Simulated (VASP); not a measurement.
# Gap, carriers and strain in KI (Pm-3m)

The runs below take KI at its given cell and follow the band edges through several levels. The start is a computed cell from the Materials Project.

Calculated with VASP 6.6.1; LDA; plane waves and PAW (K_sv, I), in the first sound run; inputs show where later runs differ.

**1. The structure**

The structure is cubic, space group Pm-3m (No. 221). The conventional cell has a = 4.291 Å, b = 4.291 Å, c = 4.291 Å, α = 90.00°, β = 90.00°, γ = 90.00°. Nearest to K lie 8 I at 3.72 Å. I has 8 K at 3.72 Å nearest. Farther neighbours and most contacts between anions are not listed.

**2. Relaxation of the atoms**

The cell is kept as given; the atoms are relaxed first, so that no residual force shifts the band edges.

The input, INCAR:

```
SYSTEM = KI
PREC = Accurate
ENCUT = 400
EDIFF = 1E-06
NELM = 100
ISMEAR = 0
SIGMA = 0.02
LREAL = .FALSE.
ALGO = Normal
GGA = CA
NBANDS = 14
LORBIT = 11
LWAVE = .FALSE.
LCHARG = .FALSE.
KPAR = 4
IBRION = 2
NSW = 40
ISIF = 2
EDIFFG = -0.005
```

The input, POSCAR:

```
KI
1.0
    4.2911970000      0.0000000000      0.0000000000
    0.0000000000      4.2911970000      0.0000000000
    0.0000000000      0.0000000000      4.2911970000
K I
1 1
Direct
    0.0000000000      0.0000000000      0.0000000000
    0.5000000000      0.5000000000      0.5000000000
```

The input, KPOINTS:

```
Automatic mesh
0
Gamma
6 6 6
0 0 0
```

PAW data sets: K_sv and I (LDA family, release 64).

On the command line:

```sh
mpirun -np 4 vasp_std
```

The program printed:

```text
[banner, memory and clock lines left out]
running    4 mpi-ranks, on    1 nodes
 distrk:  each k-point on    1 cores,    4 groups
 distr:  one band on    1 cores,    1 groups

 POSCAR found type information on POSCAR K I
 POSCAR found :  2 types and       2 ions
 LDA part: xc-table for (Slater(with rela. corr.)+CA(PZ))
 , standard interpolation
 POSCAR, INCAR and KPOINTS ok, starting setup
 FFT: planning ... GRIDC
 FFT: planning ... GRID_SOFT
 FFT: planning ... GRID
 WAVECAR not read
 entering main loop
       N       E                     dE             d eps       ncg     rms          rms(c)
DAV:   1     0.804162060277E+02    0.80416E+02   -0.56605E+03   560   0.799E+02
DAV:   2    -0.158320559642E+01   -0.81999E+02   -0.77077E+02   718   0.221E+02
DAV:   3    -0.600068366929E+01   -0.44175E+01   -0.44029E+01   798   0.432E+01
DAV:   4    -0.616886976921E+01   -0.16819E+00   -0.16814E+00   848   0.860E+00
DAV:   5    -0.617087242430E+01   -0.20027E-02   -0.20026E-02   804   0.919E-01    0.285E+00
DAV:   6    -0.607691921130E+01    0.93953E-01   -0.62385E-02   662   0.198E+00    0.206E+00
DAV:   7    -0.605103454528E+01    0.25885E-01   -0.71801E-02   712   0.170E+00    0.794E-01
DAV:   8    -0.605063271400E+01    0.40183E-03   -0.13608E-02   646   0.908E-01    0.209E-01
DAV:   9    -0.605055548968E+01    0.77224E-04   -0.81457E-04   776   0.199E-01    0.853E-02
DAV:  10    -0.605052722180E+01    0.28268E-04   -0.15496E-04   712   0.901E-02    0.349E-02
DAV:  11    -0.605052451108E+01    0.27107E-05   -0.15591E-05   752   0.216E-02    0.127E-02
DAV:  12    -0.605052475706E+01   -0.24598E-06   -0.10241E-06   534   0.619E-03
   1 F= -.60505248E+01 E0= -.60505248E+01  d E =-.605052E+01
 curvature:   0.00 expect dE= 0.000E+00 dE for cont linesearch  0.000E+00
 trial: gam= 0.00000 g(F)=  0.000E+00 g(S)=  0.000E+00 ort = 0.000E+00 (trialstep = 0.100E+01)
 search vector abs. value=  0.100E-09
 reached required accuracy - stopping structural energy minimisation
```

The job ended after 3.8 s (4 MPI ranks of Intel Xeon Platinum 8488C (Sapphire Rapids), shared host; peak memory 0.54 GiB).

The logs omit lines about the potential files and the build; timing stands in the text.

Parts of OUTCAR (step 2):

```text
ion  position               nearest neighbor table
   1  0.000  0.000  0.000-
   2  0.500  0.500  0.500-

  LATTYP: Found a simple cubic cell.
 ALAT       =     4.2911970000

 Subroutine GETGRP returns: Found 48 space group operations
 (whereof 48 operations were pure point group operations)

The static configuration has the point symmetry O_h .

 Found     20 irreducible k-points:

   k-points           NKPTS =     20   k-points in BZ     NKDIM =     20   number of bands    NBANDS=     14

   dimension x,y,z NGX =    28 NGY =   28 NGZ =   28
   dimension x,y,z NGXF=    56 NGYF=   56 NGZF=   56

   ENCUT  =  400.0 eV  29.40 Ry    5.42 a.u.   7.00  7.00  7.00*2*pi/ulx,y,z

   NELECT =      16.0000    total number of electrons

 k-points in reciprocal lattice and weights: Automatic mesh
   0.00000000  0.00000000  0.00000000       0.005
   0.16666667  0.00000000  0.00000000       0.028
   0.33333333  0.00000000  0.00000000       0.028
   0.50000000  0.00000000  0.00000000       0.014
   0.16666667  0.16666667  0.00000000       0.056
   0.33333333  0.16666667  0.00000000       0.111
   0.50000000  0.16666667  0.00000000       0.056
   0.33333333  0.33333333  0.00000000       0.056
   0.50000000  0.33333333  0.00000000       0.056
[...]
0.50000000  0.50000000  0.33333333       0.028
   0.50000000  0.50000000  0.50000000       0.005

 average (electrostatic) potential at core
       1 -35.3058       2 -94.1727

 E-fermi :   0.8765

 k-point     1 :       0.0000    0.0000    0.0000
  band No.  band energies     occupation
    ...
      4     -12.0044      2.00000
      5     -10.5503      2.00000
      6       0.3067      2.00000
      7       0.3067      2.00000
      8       0.3067      2.00000
      9       3.6737      0.00000
     10       5.2232      0.00000
     11       5.2232      0.00000
     12       8.9223      0.00000
     13       8.9223      0.00000
    ...

 k-point     2 :       0.1667    0.0000    0.0000
  band No.  band energies     occupation
    ...
      4     -12.0013      2.00000
      5     -10.4682      2.00000
      6      -0.3690      2.00000
      7       0.3246      2.00000
      8       0.3246      2.00000
      9       4.2747      0.00000
     10       5.4205      0.00000
     11       5.8898      0.00000
     12       8.8273      0.00000
     13       8.8273      0.00000
    ...

 k-point     3 :       0.3333    0.0000    0.0000
  band No.  band energies     occupation
    ...
      4     -11.9951      2.00000
      5     -10.3083      2.00000
      6      -1.3086      2.00000
      7       0.3605      2.00000
      8       0.3605      2.00000
      9       5.2477      0.00000
     10       5.9899      0.00000
     11       7.1488      0.00000
     12       8.5660      0.00000
     13       8.8090      0.00000
    ...

  Total       -0.8273352     -0.8273352     -0.8273352     -0.0000000      0.0000000     -0.0000000
  in kB      -16.7747762    -16.7747762    -16.7747762     -0.0000000      0.0000000     -0.0000000
  external PRESSURE =     -16.7747762 kB  Pullay stress =       0.0000000 kB

  energy-cutoff  :      400.00
  volume of cell :       79.02
      direct lattice vectors                 reciprocal lattice vectors
     4.291197000  0.000000000  0.000000000     0.233035211  0.000000000  0.000000000
     0.000000000  4.291197000  0.000000000     0.000000000  0.233035211  0.000000000
     0.000000000  0.000000000  4.291197000     0.000000000  0.000000000  0.233035211

 POSITION                                       TOTAL-FORCE (eV/Angst)
 -----------------------------------------------------------------------------------
      0.00000      0.00000      0.00000         0.000000      0.000000      0.000000
      2.14560      2.14560      2.14560         0.000000      0.000000      0.000000
 -----------------------------------------------------------------------------------
    total drift:                               -0.000000      0.000000      0.000000

  FREE ENERGIE OF THE ION-ELECTRON SYSTEM (eV)
  ---------------------------------------------------
  free  energy   TOTEN  =        -6.0505247571 eV

  energy  without entropy=       -6.0505247571  energy(sigma->0) =       -6.05052476

 reached required accuracy - stopping structural energy minimisation

 total charge
# of ion       s       p       d       tot
------------------------------------------
    1        1.954   5.552   0.021   7.527
    2        1.502   2.823   0.003   4.328
--------------------------------------------------
tot          3.456   8.375   0.024  11.855

[... 3 further parts left out ...]
```

The gap is read on the k-mesh alone, so it is an upper bound where the band edges lie off the mesh. The run keeps the 48 symmetry operations of its start, so it cannot find a distortion of lower symmetry.

The forces vanish from the start, and no atom moves.

Numbers from this step:

| Quantity | Value |
| --- | --- |
| SCF cycles | 12 |
| electrons | 16 |
| bands | 14 |
| irreducible k-points | 20 |
| symmetry operations | 48 |
| free energy (TOTEN) | -6.051 eV |
| Fermi energy | 0.8765 eV |
| pressure | -1.677 GPa |
| metallic | no |
| valence top at k | 0.5, 0.5, 0 |
| conduction bottom at k | 0, 0, 0 |
| least direct gap at k | 0, 0, 0 |
| gap on the k-mesh | 2.997 eV |
| least direct gap on the k-mesh | 3.367 eV |

**3. Bands on a dense mesh**

A dense even mesh and a path are solved together, since either alone can miss a band edge.

Changes to INCAR since step 2:

```diff
@@ -10,3 +10,3 @@
 GGA = CA
-NBANDS = 14
+NBANDS = 20
 LORBIT = 11
@@ -15,5 +15,2 @@
 KPAR = 4
-IBRION = 2
-NSW = 40
 ISIF = 2
-EDIFFG = -0.005
```

POSCAR is that of step 2.

The input, KPOINTS:

```
Automatic mesh
0
Gamma
10 10 10
0 0 0
```

The input, KPOINTS_OPT:

```
Line mode
24
Line-mode
Reciprocal
  0.00000000   0.00000000   0.00000000 GAMMA
  0.00000000   0.50000000   0.00000000 X

  0.00000000   0.50000000   0.00000000 X
  0.50000000   0.50000000   0.00000000 M

  0.50000000   0.50000000   0.00000000 M
  0.00000000   0.00000000   0.00000000 GAMMA

  0.00000000   0.00000000   0.00000000 GAMMA
  0.50000000   0.50000000   0.50000000 R

  0.50000000   0.50000000   0.50000000 R
  0.00000000   0.50000000   0.00000000 X

  0.50000000   0.50000000   0.00000000 M
  0.50000000   0.50000000   0.50000000 R
```

On the command line:

```sh
mpirun -np 4 vasp_std
```

The program printed:

```text
[... set-up lines as in an earlier step ...]
 entering main loop
       N       E                     dE             d eps       ncg     rms          rms(c)
DAV:   1     0.781646789713E+02    0.78165E+02   -0.54145E+03  2248   0.563E+02
DAV:   2    -0.189502732269E+01   -0.80060E+02   -0.75455E+02  2888   0.170E+02
DAV:   3    -0.600618361973E+01   -0.41112E+01   -0.40893E+01  2888   0.308E+01
DAV:   4    -0.616951791664E+01   -0.16333E+00   -0.16314E+00  3412   0.578E+00
DAV:   5    -0.617117817070E+01   -0.16603E-02   -0.16602E-02  2852   0.617E-01    0.285E+00
DAV:   6    -0.607747347530E+01    0.93705E-01   -0.36204E-02  2640   0.138E+00    0.208E+00
DAV:   7    -0.605170862355E+01    0.25765E-01   -0.44329E-02  2892   0.117E+00    0.758E-01
DAV:   8    -0.605103486783E+01    0.67376E-03   -0.91724E-03  2692   0.574E-01    0.192E-01
DAV:   9    -0.605102118397E+01    0.13684E-04   -0.35368E-04  3180   0.114E-01    0.634E-02
DAV:  10    -0.605099358384E+01    0.27600E-04   -0.76445E-05  2748   0.522E-02    0.214E-02
DAV:  11    -0.605099547735E+01   -0.18935E-05   -0.98024E-06  2672   0.143E-02    0.141E-02
DAV:  12    -0.605099582941E+01   -0.35206E-06   -0.14988E-06  2648   0.517E-03
   1 F= -.60509958E+01 E0= -.60509958E+01  d E =-.504362E-19
 Start KPOINTS_OPT (optional k-point list driver)
k-point batch [1-56\144]
       N       E                     dE             ncg
DAV:   1    -0.361663846232E+04   -0.19853E+05     2240
DAV:   2    -0.821113629014E+04   -0.45945E+04     2848
DAV:   3    -0.844885844281E+04   -0.23772E+03     3040
DAV:   4    -0.845934055691E+04   -0.10482E+02     3240
DAV:   5    -0.845944129501E+04   -0.10074E+00     3012
DAV:   6    -0.845944389462E+04   -0.25996E-02     3220
DAV:   7    -0.845944391759E+04   -0.22973E-04     3008
DAV:   8    -0.845944391805E+04   -0.45207E-06     2012
[...]
k-point batch [113-144\144]
       N       E                     dE             ncg
DAV:   1     0.884159146127E+04   -0.16186E+05     1280
DAV:   2     0.635292819316E+04   -0.24887E+04     1740
DAV:   3     0.622554753062E+04   -0.12738E+03     1652
DAV:   4     0.622030434057E+04   -0.52432E+01     1920
DAV:   5     0.622025787233E+04   -0.46468E-01     1668
DAV:   6     0.622025672677E+04   -0.11456E-02     1932
DAV:   7     0.622025671851E+04   -0.82575E-05     1672
DAV:   8     0.622025671835E+04   -0.16019E-06     1288
```

Elapsed: 16 s, on 4 MPI ranks; peak memory 0.79 GiB; 62 s of CPU time.

From OUTCAR (step 3):

```text
The static configuration has the point symmetry O_h .

 Found     56 irreducible k-points:

   k-points           NKPTS =     56   k-points in BZ     NKDIM =     56   number of bands    NBANDS=     20

   NELECT =      16.0000    total number of electrons

 E-fermi :   0.7935

 k-point     1 :       0.0000    0.0000    0.0000
  band No.  band energies     occupation
    ...
      4     -12.0046      2.00000
      5     -10.5505      2.00000
      6       0.3063      2.00000
      7       0.3063      2.00000
      8       0.3063      2.00000
      9       3.6738      0.00000
     10       5.2231      0.00000
     11       5.2231      0.00000
     12       8.9222      0.00000
     13       8.9222      0.00000
    ...

 k-point     2 :       0.1000    0.0000    0.0000
  band No.  band energies     occupation
    ...
      4     -12.0034      2.00000
      5     -10.5189      2.00000
      6       0.0184      2.00000
      7       0.3131      2.00000
      8       0.3131      2.00000
      9       3.9332      0.00000
     10       5.2944      0.00000
     11       5.4724      0.00000
     12       8.8804      0.00000
     13       8.8804      0.00000
    ...

  Total       -0.8361191     -0.8361191     -0.8361191      0.0000000     -0.0000000      0.0000000
  in kB      -16.9528747    -16.9528747    -16.9528747      0.0000000     -0.0000000      0.0000000
  external PRESSURE =     -16.9528747 kB  Pullay stress =       0.0000000 kB

  FREE ENERGIE OF THE ION-ELECTRON SYSTEM (eV)
  ---------------------------------------------------
  free  energy   TOTEN  =        -6.0509958294 eV

  energy  without entropy=       -6.0509958294  energy(sigma->0) =       -6.05099583

[... 8 parts as in an earlier step ...]

[... 6 further parts left out ...]
```

This step gave:

- bands: 20
- irreducible k-points: 56
- Fermi energy: 0.7935 eV
- pressure: -1.695 GPa
- least gap on mesh and path: 2.997 eV
- least direct gap on mesh and path: 3.367 eV

Electronic bands along the path, in eV, zero at the valence-band top; v1 is the highest filled band, c1 the lowest empty one:

```tsv
point	v3	v2	v1	c1	c2	c3	c4
Γ	-0.37	-0.37	-0.37	3.00	4.55	4.55	8.25
0.48 of the way	-1.49	-0.34	-0.34	4.01	4.95	5.79	8.11
X	-2.36	-0.30	-0.30	5.22	5.92	6.77	6.93
0.48 of the way	-2.10	-1.07	-0.17	4.80	5.54	6.96	7.21
M	-1.75	-1.75	0.00	3.65	5.48	6.63	6.63
0.48 of the way	-1.54	-1.23	-0.24	4.82	5.25	6.61	7.24
Γ	-0.37	-0.37	-0.37	3.00	4.55	4.55	8.25
0.52 of the way	-1.34	-1.19	-1.19	5.51	5.92	5.92	6.75
R	-1.70	-1.70	-1.70	5.41	5.41	5.41	8.67
0.52 of the way	-1.93	-1.05	-0.96	5.01	5.54	6.46	6.95
X	-2.36	-0.30	-0.30	5.22	5.92	6.77	6.93
jump to M	-1.75	-1.75	0.00	3.65	5.48	6.63	6.63
0.52 of the way	-1.72	-1.72	-1.03	4.40	5.87	5.87	7.32
R	-1.70	-1.70	-1.70	5.41	5.41	5.41	8.67
```

Of the projections kept (K, I), the largest for each band there; the rest of the weight can lie on other orbitals:

```tsv
point	v3	v2	v1	c1	c2	c3	c4
Γ	I 0.98	I 0.98	I 0.98	I 0.60	K 0.76	K 0.76	K 0.91
X	I 0.96	I 0.99	I 0.99	I 0.58	K 1.00	I 0.61	I 1.00
M	I 0.95	I 0.95	I 1.00	K 0.73	K 0.64	K 0.82	K 0.82
Γ	I 0.98	I 0.98	I 0.98	I 0.60	K 0.76	K 0.76	K 0.91
R	I 0.98	I 0.98	I 0.98	K 0.58	K 0.58	K 0.58	K 0.76
X	I 0.96	I 0.99	I 0.99	I 0.58	K 1.00	I 0.61	I 1.00
```

At this level the gap is 3.00 eV. At -1.7 GPa the cell is away from the equilibrium volume of this level: left free, it would shrink.

**4. Effective masses**

Masses follow from the curvature at each edge; two step lengths test the parabola and the numerical noise.

The input, INCAR:

```
SYSTEM = KI
PREC = Accurate
ENCUT = 400
EDIFF = 1E-08
NELM = 100
ISMEAR = 0
SIGMA = 0.02
LREAL = .FALSE.
ALGO = Normal
GGA = CA
NBANDS = 14
LORBIT = 11
LWAVE = .FALSE.
LCHARG = .FALSE.
KPAR = 4
```

POSCAR is that of step 3.

The input, KPOINTS:

```
Automatic mesh
0
Gamma
6 6 6
0 0 0
```

The input, KPOINTS_OPT:

```
points round the band edges
26
Reciprocal
  0.5000000000   0.5000000000   0.0000000000 1
  0.0000000000   0.0000000000   0.0000000000 1
  0.4945362783   0.5000000000   0.0000000000 1
  0.5054637217   0.5000000000   0.0000000000 1
  0.5000000000   0.4945362783   0.0000000000 1
  0.5000000000   0.5054637217   0.0000000000 1
  0.5000000000   0.5000000000  -0.0054637217 1
  0.5000000000   0.5000000000   0.0054637217 1
  0.4795110436   0.5000000000   0.0000000000 1
  0.5204889564   0.5000000000   0.0000000000 1
  0.5000000000   0.4795110436   0.0000000000 1
  0.5000000000   0.5204889564   0.0000000000 1
  0.5000000000   0.5000000000  -0.0204889564 1
  0.5000000000   0.5000000000   0.0204889564 1
 -0.0054637217   0.0000000000   0.0000000000 1
  0.0054637217   0.0000000000   0.0000000000 1
  0.0000000000  -0.0054637217   0.0000000000 1
  0.0000000000   0.0054637217   0.0000000000 1
  0.0000000000   0.0000000000  -0.0054637217 1
  0.0000000000   0.0000000000   0.0054637217 1
 -0.0204889564   0.0000000000   0.0000000000 1
  0.0204889564   0.0000000000   0.0000000000 1
  0.0000000000  -0.0204889564   0.0000000000 1
  0.0000000000   0.0204889564   0.0000000000 1
  0.0000000000   0.0000000000  -0.0204889564 1
  0.0000000000   0.0000000000   0.0204889564 1
```

On the command line:

```sh
mpirun -np 4 vasp_std
```

The program printed:

```text
[... set-up lines as in an earlier step ...]
 entering main loop
       N       E                     dE             d eps       ncg     rms          rms(c)
[... 11 cycles as in an earlier step ...]
DAV:  12    -0.605052476649E+01   -0.25540E-06   -0.11185E-06   692   0.619E-03    0.275E-02
DAV:  13    -0.605052462829E+01    0.13819E-06   -0.47542E-07   662   0.395E-03    0.417E-03
DAV:  14    -0.605052462433E+01    0.39618E-08   -0.26238E-08   776   0.110E-03
   1 F= -.60505246E+01 E0= -.60505246E+01  d E =-.868247E-47
 Start KPOINTS_OPT (optional k-point list driver)
k-point batch [1-20\26]
       N       E                     dE             ncg
DAV:   1    -0.134533655496E+04   -0.72958E+04      560
DAV:   2    -0.292347477408E+04   -0.15781E+04      698
DAV:   3    -0.301181542612E+04   -0.88341E+02      762
DAV:   4    -0.301530751794E+04   -0.34921E+01      858
DAV:   5    -0.301535249959E+04   -0.44982E-01      768
DAV:   6    -0.301535428645E+04   -0.17869E-02      828
DAV:   7    -0.301535430123E+04   -0.14787E-04      796
DAV:   8    -0.301535430166E+04   -0.42575E-06      836
DAV:   9    -0.301535430167E+04   -0.72678E-08      630
k-point batch [21-26\26]
       N       E                     dE             ncg
DAV:   1     0.340142954220E+04   -0.53424E+03      168
DAV:   2     0.291811559012E+04   -0.48331E+03      216
DAV:   3     0.289264477662E+04   -0.25471E+02      230
DAV:   4     0.289155207200E+04   -0.10927E+01      254
DAV:   5     0.289154229109E+04   -0.97809E-02      236
DAV:   6     0.289154200103E+04   -0.29006E-03      256
DAV:   7     0.289154199869E+04   -0.23425E-05      224
DAV:   8     0.289154199861E+04   -0.79932E-07      244
DAV:   9     0.289154199860E+04   -0.14279E-08      180
```

The job ended after 4.8 s (4 MPI ranks; peak memory 0.59 GiB).

Parts of OUTCAR (step 4):

```text
The static configuration has the point symmetry O_h .

 Found     20 irreducible k-points:

   NELECT =      16.0000    total number of electrons

 E-fermi :   0.8765

 k-point     1 :       0.0000    0.0000    0.0000
  band No.  band energies     occupation
    ...
      4     -12.0048      2.00000
      5     -10.5503      2.00000
      6       0.3065      2.00000
      7       0.3065      2.00000
      8       0.3065      2.00000
      9       3.6739      0.00000
     10       5.2233      0.00000
     11       5.2233      0.00000
     12       8.9221      0.00000
     13       8.9221      0.00000
    ...

 k-point     2 :       0.1667    0.0000    0.0000
  band No.  band energies     occupation
    ...
      4     -12.0017      2.00000
      5     -10.4682      2.00000
      6      -0.3691      2.00000
      7       0.3245      2.00000
      8       0.3245      2.00000
      9       4.2749      0.00000
     10       5.4206      0.00000
     11       5.8898      0.00000
     12       8.8270      0.00000
     13       8.8270      0.00000
    ...

  Total       -0.8283292     -0.8283292     -0.8283292      0.0000000      0.0000000     -0.0000000
  in kB      -16.7949290    -16.7949290    -16.7949290      0.0000000      0.0000000     -0.0000000
  external PRESSURE =     -16.7949290 kB  Pullay stress =       0.0000000 kB

  FREE ENERGIE OF THE ION-ELECTRON SYSTEM (eV)
  ---------------------------------------------------
  free  energy   TOTEN  =        -6.0505246243 eV

  energy  without entropy=       -6.0505246243  energy(sigma->0) =       -6.05052462

[... 10 parts as in an earlier step ...]

[... 5 further parts left out ...]
```

This step gave:

* SCF cycles: 14
* bands: 14
* irreducible k-points: 20
* Fermi energy: 0.8765 eV
* pressure: -1.679 GPa

Central differences; holes have negative curvature. Effective masses along the Cartesian axes:

```tsv
edge	band from the gap	direction	step (Å⁻¹)	mass (electron masses)
VBM	-1	x	0.008	-2.509
VBM	-1	y	0.008	-2.509
VBM	-1	z	0.008	-0.3402
VBM	-1	x	0.03	-2.5
VBM	-1	y	0.03	-2.5
VBM	-1	z	0.03	-0.3412
CBM	1	x	0.008	0.2852
CBM	1	y	0.008	0.2852
CBM	1	z	0.008	0.2852
CBM	1	x	0.03	0.2768
CBM	1	y	0.03	0.2768
CBM	1	z	0.03	0.2768
```

The run ends at a pressure of -1.68 GPa.

(Part 1 of 6 ends here.)

[Lines on the potential files, build, host, timing and source positions are cut from VASP's logs without a mark.]

[Logs are printed without paths, hosts, clocks, repeated set-up lines and the standing remarks that a program may print on its own settings, such as how far it seeks lower states.]

[Hosts, paths, dates, database ids (printed as entryN), source tags and the programs' standing remarks are cut or masked in the printed files.]

[In band tables of VASP the shares of atoms and orbitals are scaled to a sum of 1 inside the atoms' spheres.]

[Gaps and slopes under strain along one axis are those of the sampled path and mesh points; where strain splits equal valleys, another of them can be the edge.]
